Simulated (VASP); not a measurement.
# CsP2H3N (P1) in VASP: notebook, part 2 of 2

VASP 6.6.1.

### 4 Single point, PBEsol

The input, INCAR:

```
SYSTEM = CsP2H3N
ALGO     = Fast           ! electronic algorithm
EDIFF    = 1E-7           ! SCF threshold, eV
ENCUT    = 520            ! plane-wave cutoff, eV
GGA      = PS             ! functional
ISIF     = 2              ! what is computed and relaxed
ISMEAR   = -1             ! smearing method
LASPH    = .True.         ! aspherical terms in the spheres
LCHARG   = .True.         ! write CHGCAR
LELF     = .True.         ! ELF
LREAL    = Auto         
LVHAR    = .True.       
LWAVE    = .False.        ! write WAVECAR
NBANDS   = 74             ! bands
NELM     = 100            ! most SCF steps
PREC     = Accurate       ! precision mode
SIGMA    = 0.05           ! smearing width, eV
```

The input, KPOINTS:

```
k-points
0
Gamma
  2 1 2
  0 0 0
```

The input, POSCAR:

```
CsP2H3N
1.0
    6.8366520000      0.0000000000      0.0000000000
    0.0000000000     12.8305800000      0.0000000000
   -1.8923970000      0.0000000000      6.5221690000
Cs H P N
4 12 8 4
Direct
    0.7577988029      0.8781052766      0.8488740479
    0.2495788579      0.3739425653      0.6702524881
    0.2537798548      0.1299473601      0.1720593257
    0.7454440615      0.6200265304      0.3126413928
    0.3945220490      0.6323954178      0.7778547290
    0.6006007363      0.1735073551      0.7285459791
    0.5236220219      0.3601941611      0.2309354449
    0.4024210242      0.8703503661      0.2360564407
    0.3499868765      0.6359572210      0.5511203405
    0.6590128852      0.1383023994      0.9883981847
    0.5924910255      0.3505063684      0.4968592504
    0.3490899466      0.8283491471     -0.0170648752
    0.2073043756      0.7698950476      0.6672320205
    0.7415468139      0.2961518497      0.9251216888
    0.7825330094      0.2509161706      0.3469704634
    0.3470415614      0.6887763453      0.2080442871
    0.2180685374      0.9781631072      0.6412284012
    0.7923652679      0.4754656454      0.8549609800
    0.7911880734      0.0193599978      0.3435206907
    0.2036051709      0.5165315987      0.1587815342
    0.0116823603      0.6093800904      0.8855796285
    0.9938475770      0.1005254634      0.5795771315
    0.9927332522      0.3843707767      0.0958423494
    0.0119370164      0.8984550971      0.3979657687
    0.4175913267      0.6875682939      0.6638282449
    0.5953877601      0.2012379799      0.8852576497
    0.5392963842      0.3010697880      0.3653999153
    0.4324435358      0.8061521771      0.1321952866
```

Potentials or basis: VASP PAW PBE potentials, release 64 (Cs_sv, H, P, N).

On the command line:

```bash
$ cat potpaw_PBE.64/Cs_sv/POTCAR potpaw_PBE.64/H/POTCAR potpaw_PBE.64/P/POTCAR potpaw_PBE.64/N/POTCAR > POTCAR
$ mpirun -np 1 vasp_std > vasp.out
```

OUTCAR:

```text
SYSTEM = CsP2H3N
   EDIFF = 1E-7
   ENCUT = 520
   GGA = PS
   ISIF = 2
   ISMEAR = -1
   LASPH = .True.
   LREAL = Auto
   NELM = 100
   PREC = Accurate

 ion  position               nearest neighbor table
   1  0.758  0.878  0.849-
   2  0.250  0.374  0.670-
   3  0.254  0.130  0.172-
   4  0.745  0.620  0.313-
   5  0.395  0.632  0.778-  25 1.09
   6  0.601  0.174  0.729-  26 1.13
   7  0.524  0.360  0.231-  27 1.17
   8  0.402  0.870  0.236-  28 1.14
   9  0.350  0.636  0.551-  25 1.02
  10  0.659  0.138  0.988-  26 1.08
  11  0.592  0.351  0.497-  27 1.07
  12  0.349  0.828  0.983-  28 1.05
  13  0.207  0.770  0.667-
  14  0.742  0.296  0.925-
  15  0.783  0.251  0.347-
  16  0.347  0.689  0.208-
  17  0.218  0.978  0.641-  24 2.11  22 2.15
  18  0.792  0.475  0.855-  23 2.16  21 2.25
  19  0.791  0.019  0.344-  22 2.08  24 2.12
  20  0.204  0.517  0.159-  23 2.19  21 2.29
  21  0.012  0.609  0.886-  18 2.25  20 2.29
  22  0.994  0.101  0.580-  19 2.08  17 2.15  24 2.89
  23  0.993  0.384  0.096-  18 2.16  20 2.19
  24  0.012  0.898  0.398-  17 2.11  19 2.12  22 2.89
  25  0.418  0.688  0.664-   9 1.02   5 1.09
  26  0.595  0.201  0.885-  10 1.08   6 1.13
  27  0.539  0.301  0.365-  11 1.07   7 1.17
  28  0.432  0.806  0.132-  12 1.05   8 1.14

  LATTYP: Found a simple monoclinic cell.
 ALAT       =     6.7911600533
 B/A-ratio  =     1.8893060831
 C/A-ratio  =     1.0066987004
 COS(beta)  =    -0.2786559270

  Lattice vectors:

 A1 = (  -1.8923970000,   0.0000000000,   6.5221690000)
 A2 = (   0.0000000000, -12.8305800000,   0.0000000000)
 A3 = (   6.8366520000,   0.0000000000,   0.0000000000)

Analysis of symmetry for initial positions (statically):
=====================================================================
 Subroutine PRICEL returns:
 Original cell was already a primitive cell.

 Routine SETGRP: Setting up the symmetry group for a
 simple monoclinic supercell.

 Subroutine GETGRP returns: Found  1 space group operations
 (whereof  1 operations were pure point group operations)
 out of a pool of  4 trial point group operations.

The static configuration has the point symmetry C_1 .

Analysis of symmetry for dynamics (positions and initial velocities):
=====================================================================
 Subroutine PRICEL returns:
 Original cell was already a primitive cell.

 Routine SETGRP: Setting up the symmetry group for a
 simple monoclinic supercell.

 Subroutine GETGRP returns: Found  1 space group operations
 (whereof  1 operations were pure point group operations)
 out of a pool of  4 trial point group operations.

The dynamic configuration has the point symmetry C_1 .

 Subroutine INISYM returns: Found  1 space group operations
 (whereof  1 operations are pure point group operations),
 and found     1 'primitive' translations

----------------------------------------------------------------------------------------

                                     Primitive cell

  volume of cell :     572.1130

  direct lattice vectors                    reciprocal lattice vectors
[... 91 lines left out ...]

 Found      4 irreducible k-points:

 Following reciprocal coordinates:
            Coordinates               Weight
  0.000000  0.000000  0.000000      1.000000
  0.500000  0.000000 -0.000000      1.000000
  0.000000  0.000000  0.500000      1.000000
  0.500000  0.000000  0.500000      1.000000
   k-points           NKPTS =      4   k-points in BZ     NKDIM =      4   number of bands    NBANDS=     74
   number of dos      NEDOS =    301   number of ions     NIONS =     28
   total plane-waves  NPLWV = 279936
   dimension x,y,z NGX =    54 NGY =   96 NGZ =   54
   dimension x,y,z NGXF=   108 NGYF=  192 NGZF=  108
   ions per type =               4  12   8   4
   NGX,Y,Z   is equivalent  to a cutoff of  13.13, 12.44, 13.22 a.u.
   NGXF,Y,Z  is equivalent  to a cutoff of  26.26, 24.88, 26.44 a.u.
 SYSTEM =  CsP2H3N
   PREC   = accura    normal or accurate (medium, high low for compatibility)
   ISTART =      0    job   : 0-new  1-cont  2-samecut
   ICHARG =      2    charge: 1-file 2-atom 10-const
   ISPIN  =      1    spin polarized calculation?
   LNONCOLLINEAR =      F non collinear calculations
   LSORBIT =      F    spin-orbit coupling
   LASPH  =      T    aspherical Exc in radial PAW
   ENCUT  =  520.0 eV  38.22 Ry    6.18 a.u.  12.71 23.86 12.63*2*pi/ulx,y,z
   NELM   =    100;   NELMIN=  2; NELMDL= -5     # of ELM steps
   EDIFF  = 0.1E-06   stopping-criterion for ELM
   LREAL  =      T    real-space projection
   EDIFFG = 0.1E-05   stopping-criterion for IOM
   NSW    =      0    number of steps for IOM
   IBRION =     -1    ionic relax: 0-MD 1-quasi-New 2-CG
   NFREE  =      0    steps in history (QN), initial steepest desc. (CG)
   ISIF   =      2    stress and relaxation
   ISYM   =      2    0-nonsym 1-usesym 2-fastsym
   POTIM  = 0.5000    time-step for ionic-motion
   TEBEG  =    0.0;   TEEND  =   0.0 temperature during run
   PSTRESS=    0.0 pullay stress
   NELECT =     108.0000    total number of electrons
   NUPDOWN=      -1.0000    fix difference up-down
   EMIN   =  10.00;   EMAX   =-10.00  energy-range for DOS
   EFERMI =   0.00;   METHOD = LEGACY
   ISMEAR =    -1;   SIGMA  =   0.05  broadening in eV -4-tet -1-fermi 0-gaus
   EFERMI_NEDOS =   21; number of points for ismear=-14 and -15
   IALGO  =     68    algorithm
   IMIX   =      4    mixing-type and parameters
     AMIX     =   0.40;   BMIX     =  1.00
     AMIX_MAG =   1.60;   BMIX_MAG =  1.00
  volume/ion in A,a.u.               =      20.43       137.89
  Fermi-wavevector in a.u.,A,eV,Ry     =   0.939122  1.774684 11.999667  0.881951
  Thomas-Fermi vector in A             =   2.066403
   LORBIT       =      0    0 simple, 1 ext, 2 COOP (PROOUT), +10 PAW based schemes
   GGA     = PS    functional components
   LHFCALC =     F    Hartree Fock is set to
   AEXX    =    0.0000 exact exchange contribution
   IVDW    =     0    specifies the selected vdW correction
   LEPSILON=     F    determine dielectric tensor
   LRPA    =     F    only Hartree local field effects (RPA)
 non-spin polarized calculation
 RMM-DIIS sequential band-by-band and
  energy-cutoff  :      520.00
  volume of cell :      572.11
 maximum number of plane-waves:     15412
 NGX is ok and might be reduce to    54
   NGX = 25   NGY = 47   NGZ = 25

 number of electron     107.9999997 magnetization

 Free energy of the ion-electron system (eV)
  ---------------------------------------------------
  ext. energy  EPLUGINS =         0.00000000
  ---------------------------------------------------
  free energy    TOTEN  =      -122.24005108 eV

  energy without entropy =     -122.23976190  energy(sigma->0) =     -122.23990649

 E-fermi :   1.0539     XC(G=0):  -7.9051

 val. band max:        0.6607949472   @ k =   0.0000   0.0000   0.0000
 cond. band min:       1.4283531028   @ k =   0.0000   0.0000   0.0000
 fundamental gap:      0.7675581556
 Fermi energy:         1.0539371386

 k-point     1 :       0.0000    0.0000    0.0000
  band No.  band energies     occupation
      1     -20.4618      2.00000
      2     -20.3768      2.00000
      3     -20.3213      2.00000
      4     -20.2159      2.00000
      5     -14.7641      2.00000
      6     -14.4231      2.00000
[... 265 lines left out ...]
     65       4.6650      0.00000
     66       4.8030      0.00000
 [bands above 66 left out]

------------------------ aborting loop because EDIFF is reached ----------------------------------------

  FORCE on cell =-STRESS in cart. coord.  units (eV):
  Direction    XX          YY          ZZ          XY          YZ          ZX
  --------------------------------------------------------------------------------------
  -------------------------------------------------------------------------------------
  Total      -16.0008281    -26.8798159    -11.6504613     -0.2352230      7.0380417      2.9256795
  in kB      -44.8096170    -75.2757448    -32.6266056     -0.6587317     19.7097268      8.1932372
  external PRESSURE =     -50.9039892 kB  Pullay stress =       0.0000000 kB

 VOLUME and BASIS-vectors are now :
 -----------------------------------------------------------------------------
  energy-cutoff  :      520.00
  volume of cell :      572.11
      direct lattice vectors                 reciprocal lattice vectors
     6.836652000  0.000000000  0.000000000     0.146270426  0.000000000  0.042440132
     0.000000000 12.830580000  0.000000000     0.000000000  0.077938799  0.000000000
    -1.892397000  0.000000000  6.522169000     0.000000000  0.000000000  0.153323227

 POSITION                                       TOTAL-FORCE (eV/Angst)
 -----------------------------------------------------------------------------------
      3.57440     11.26660      5.53650        -0.005244     -0.116664     -0.149158
      0.43790      4.79790      4.37150        -0.171607     -0.060571      0.100676
      1.40940      1.66730      1.12220        -0.046348     -0.170069     -0.133521
      4.50470      7.95530      2.03910         0.228723      0.049147      0.077172
      1.22520      8.11400      5.07330         0.538024      1.593996     -0.257611
      2.72740      2.22620      4.75170        -0.445961      0.938333      2.655602
[... 20 lines left out ...]
      2.99550      3.86290      2.38320         2.967194      1.546945     -1.816647
      2.70630     10.34340      0.86220        -1.089102     -0.337240      2.162428
 -----------------------------------------------------------------------------------
    total drift:                                0.002210     -0.006455     -0.001890

  FREE ENERGIE OF THE ION-ELECTRON SYSTEM (eV)
  ---------------------------------------------------
  free  energy   TOTEN  =      -122.2400510767 eV

  energy  without entropy=     -122.2397618993  energy(sigma->0) =     -122.23990649
```

Wall time 3.9 min (1 thread of Intel Xeon 6975P-C (Granite Rapids), shared host); peak memory 0.67 GiB.

Results:

| Property | Result |
| --- | --- |
| Free energy | -122.2401 eV |
| Pressure | -5.1 GPa |
| Largest force | 3.960 eV/Å |
| Band gap on the k mesh | 0.77 eV, direct |

Forces on the atoms (eV/Å):
```
Cs  -0.005 -0.117 -0.149
Cs  -0.172 -0.061  0.101
Cs  -0.046 -0.170 -0.134
Cs   0.229  0.049  0.077
H    0.538  1.594 -0.258
H   -0.446  0.938  2.656
H   -0.349 -2.075  2.508
H    0.594 -2.514 -1.620
H   -0.320  0.168 -1.528
H    0.270  1.346 -0.675
H    0.458 -0.605 -0.878
H   -0.465 -0.598  0.603
H    2.236 -1.719 -0.449
H   -1.895 -3.443 -0.484
H   -2.625  1.056  0.503
H    0.557  2.819 -1.222
P    0.237  0.512  0.299
P    0.508  0.470 -0.203
P   -0.474 -0.509 -0.673
P    0.172  1.024 -1.014
P   -0.497 -1.717  1.084
P    0.213  1.189  1.122
P   -0.229  0.594  0.043
P   -0.041 -1.276 -0.597
N   -2.518  0.490  1.962
N    2.192  1.342 -1.419
N    2.967  1.547 -1.817
N   -1.089 -0.337  2.162
```

Caveat: the k mesh is coarse (spacing up to 0.49 Å⁻¹), so the values aren't converged; the PAW data sets were made with another functional, which shifts forces and pressure a little; spin-orbit coupling is left out, which moves the levels of the heavy elements; an odd mesh through Γ misses points on the zone boundary, where band edges often lie. A hybrid or GW would open this gap; PBEsol tends to underestimate it.

### 5 Single point, PBEsol

The input, INCAR:

```
PREC     = Accurate       # precision mode
ENCUT    = 520            # plane-wave cutoff, eV
EDIFF    = 1E-6           # SCF threshold, eV
ISMEAR   = -1             # smearing method
SIGMA    = 0.05           # smearing width, eV
LREAL    = Auto         
LASPH    = True           # aspherical terms in the spheres
NELM     = 60             # most SCF steps
ALGO     = Fast           # electronic algorithm
ISIF     = 2              # what is computed and relaxed
LWAVE    = False          # write WAVECAR
LCHARG   = False          # write CHGCAR
GGA      = PS             # functional
NBANDS   = 74             # bands
```

The input, KPOINTS:

```
regular mesh
0
Gamma
  2 1 2
```

The input, POSCAR:

```
CsP2H3N
1.0
    6.8366520000      0.0000000000      0.0000000000
    0.0000000000     12.8305800000      0.0000000000
   -1.8923970000      0.0000000000      6.5221690000
Cs H P N
4 12 8 4
Direct
    0.7750257289      0.8818463390      0.8287273758
    0.2552193490      0.3741530001      0.6837602644
    0.2232738647      0.1265414346      0.1670609885
    0.7450619427      0.6121702994      0.3008508366
    0.4037845183      0.6934682610      0.8359948968
    0.5687655786      0.1429319641      0.7803079006
    0.6119512180      0.3552606351      0.2464057586
    0.4541238673      0.8280997430      0.2983976649
    0.2220911332      0.6825412413      0.6061940437
    0.5956779087      0.1398455877      1.0047271084
    0.6757278601      0.3285899780      0.4826768518
    0.3622782460      0.8492523331      0.0715866148
    0.2421401268      0.8515125583      0.7167247583
    0.7861715701      0.2486871209      0.9818666152
    0.6199016929      0.2540804858      0.3658598850
    0.3556492128      0.6908105479      0.1434952084
    0.2151503736      0.9794335096      0.6345435085
    0.7897321038      0.4720129565      0.8652643009
    0.8261771439      0.0279800290      0.3363911607
    0.2053240561      0.5326961057      0.1447524589
   -0.0014699762      0.5838473397      0.8815012306
    1.0065158184      0.1114836586      0.6233355805
    1.0076386435      0.3816740942      0.0761863116
    0.0056600999      0.8829296883      0.4123321551
    0.3739979426      0.7172240070      0.6785012777
    0.5737019549      0.2011366594      0.9025065128
    0.5659357032      0.3078660513      0.3558478782
    0.4596603554      0.7862388138      0.1569109908
```

On the command line:

```bash
$ cat potpaw_PBE.64/Cs_sv/POTCAR potpaw_PBE.64/H/POTCAR potpaw_PBE.64/P/POTCAR potpaw_PBE.64/N/POTCAR > POTCAR
$ mpirun -np 1 vasp_std > vasp.out
```

It took 3.3 min on 1 thread of Intel Xeon 6975P-C (Granite Rapids), shared host; peak memory 0.66 GiB.

It converged, with:

```yaml
Free_energy: -123.4903 eV
Pressure: -1.1 GPa
Largest_force: 25.819 eV/Å
Band_gap_on_the_k_mesh: 0.92 eV, indirect (least direct gap 0.93 eV)
```

Forces in eV/Å, atoms in the order of the input:
```
Cs   -0.276  -0.330  -0.038
Cs    0.148   0.175  -0.140
Cs    0.161   0.061   0.050
Cs    0.264  -0.148   0.277
H    -0.147   0.440  -1.326
H     0.309   2.096   0.718
H    -0.919  -1.298   0.654
H     0.567  -2.120  -0.930
H     1.899   0.870   1.111
H     0.003   0.219   1.211
H    -0.246   1.930   1.720
H     0.686  -2.276  -0.168
H     0.856  -0.563   0.256
H    -2.853  -1.407  -1.276
H    10.817 -23.443  -0.006
H     1.292   3.844   0.392
P     0.109  -1.117   0.561
P    -1.324  -1.530  -1.111
P    -0.244  -0.143   1.142
P     0.402  -1.386   0.598
P     0.253   2.878  -0.965
P    -0.048  -0.935  -1.343
P     0.144   0.066   1.026
P    -0.066   1.365  -0.711
N    -2.166   0.261   0.177
N     2.883  -0.550  -0.374
N    -9.656  22.694  -2.245
N    -2.847   0.348   0.739
```

Stress tensor (GPa, compression positive):
```
-1.51 -3.25  0.19
-3.25 -1.00 -1.94
 0.19 -1.94 -0.73
```

Levels at points of the mesh, in eV from the valence-band top:
| k point | band 52 | band 53 | band 54 | band 55 | band 56 | band 57 |
| --- | --- | --- | --- | --- | --- | --- |
| (0.00, 0.00, 0.00) | -0.39 | -0.33 | -0.03 | 0.92 | 1.37 | 1.77 |
| (0.50, 0.00, 0.00) | -0.42 | -0.31 | 0.00 | 0.93 | 1.14 | 1.62 |
| (0.00, 0.00, 0.50) | -0.44 | -0.34 | -0.08 | 1.20 | 1.25 | 1.89 |
| (0.50, 0.00, 0.50) | -0.39 | -0.29 | -0.05 | 1.15 | 1.24 | 1.89 |

Caveat: the k mesh is coarse (spacing up to 0.49 Å⁻¹), so the values aren't converged; the PAW data sets were made with another functional, which shifts forces and pressure a little; spin-orbit coupling is left out, which moves the levels of the heavy elements; an odd mesh through Γ misses points on the zone boundary, where band edges often lie.
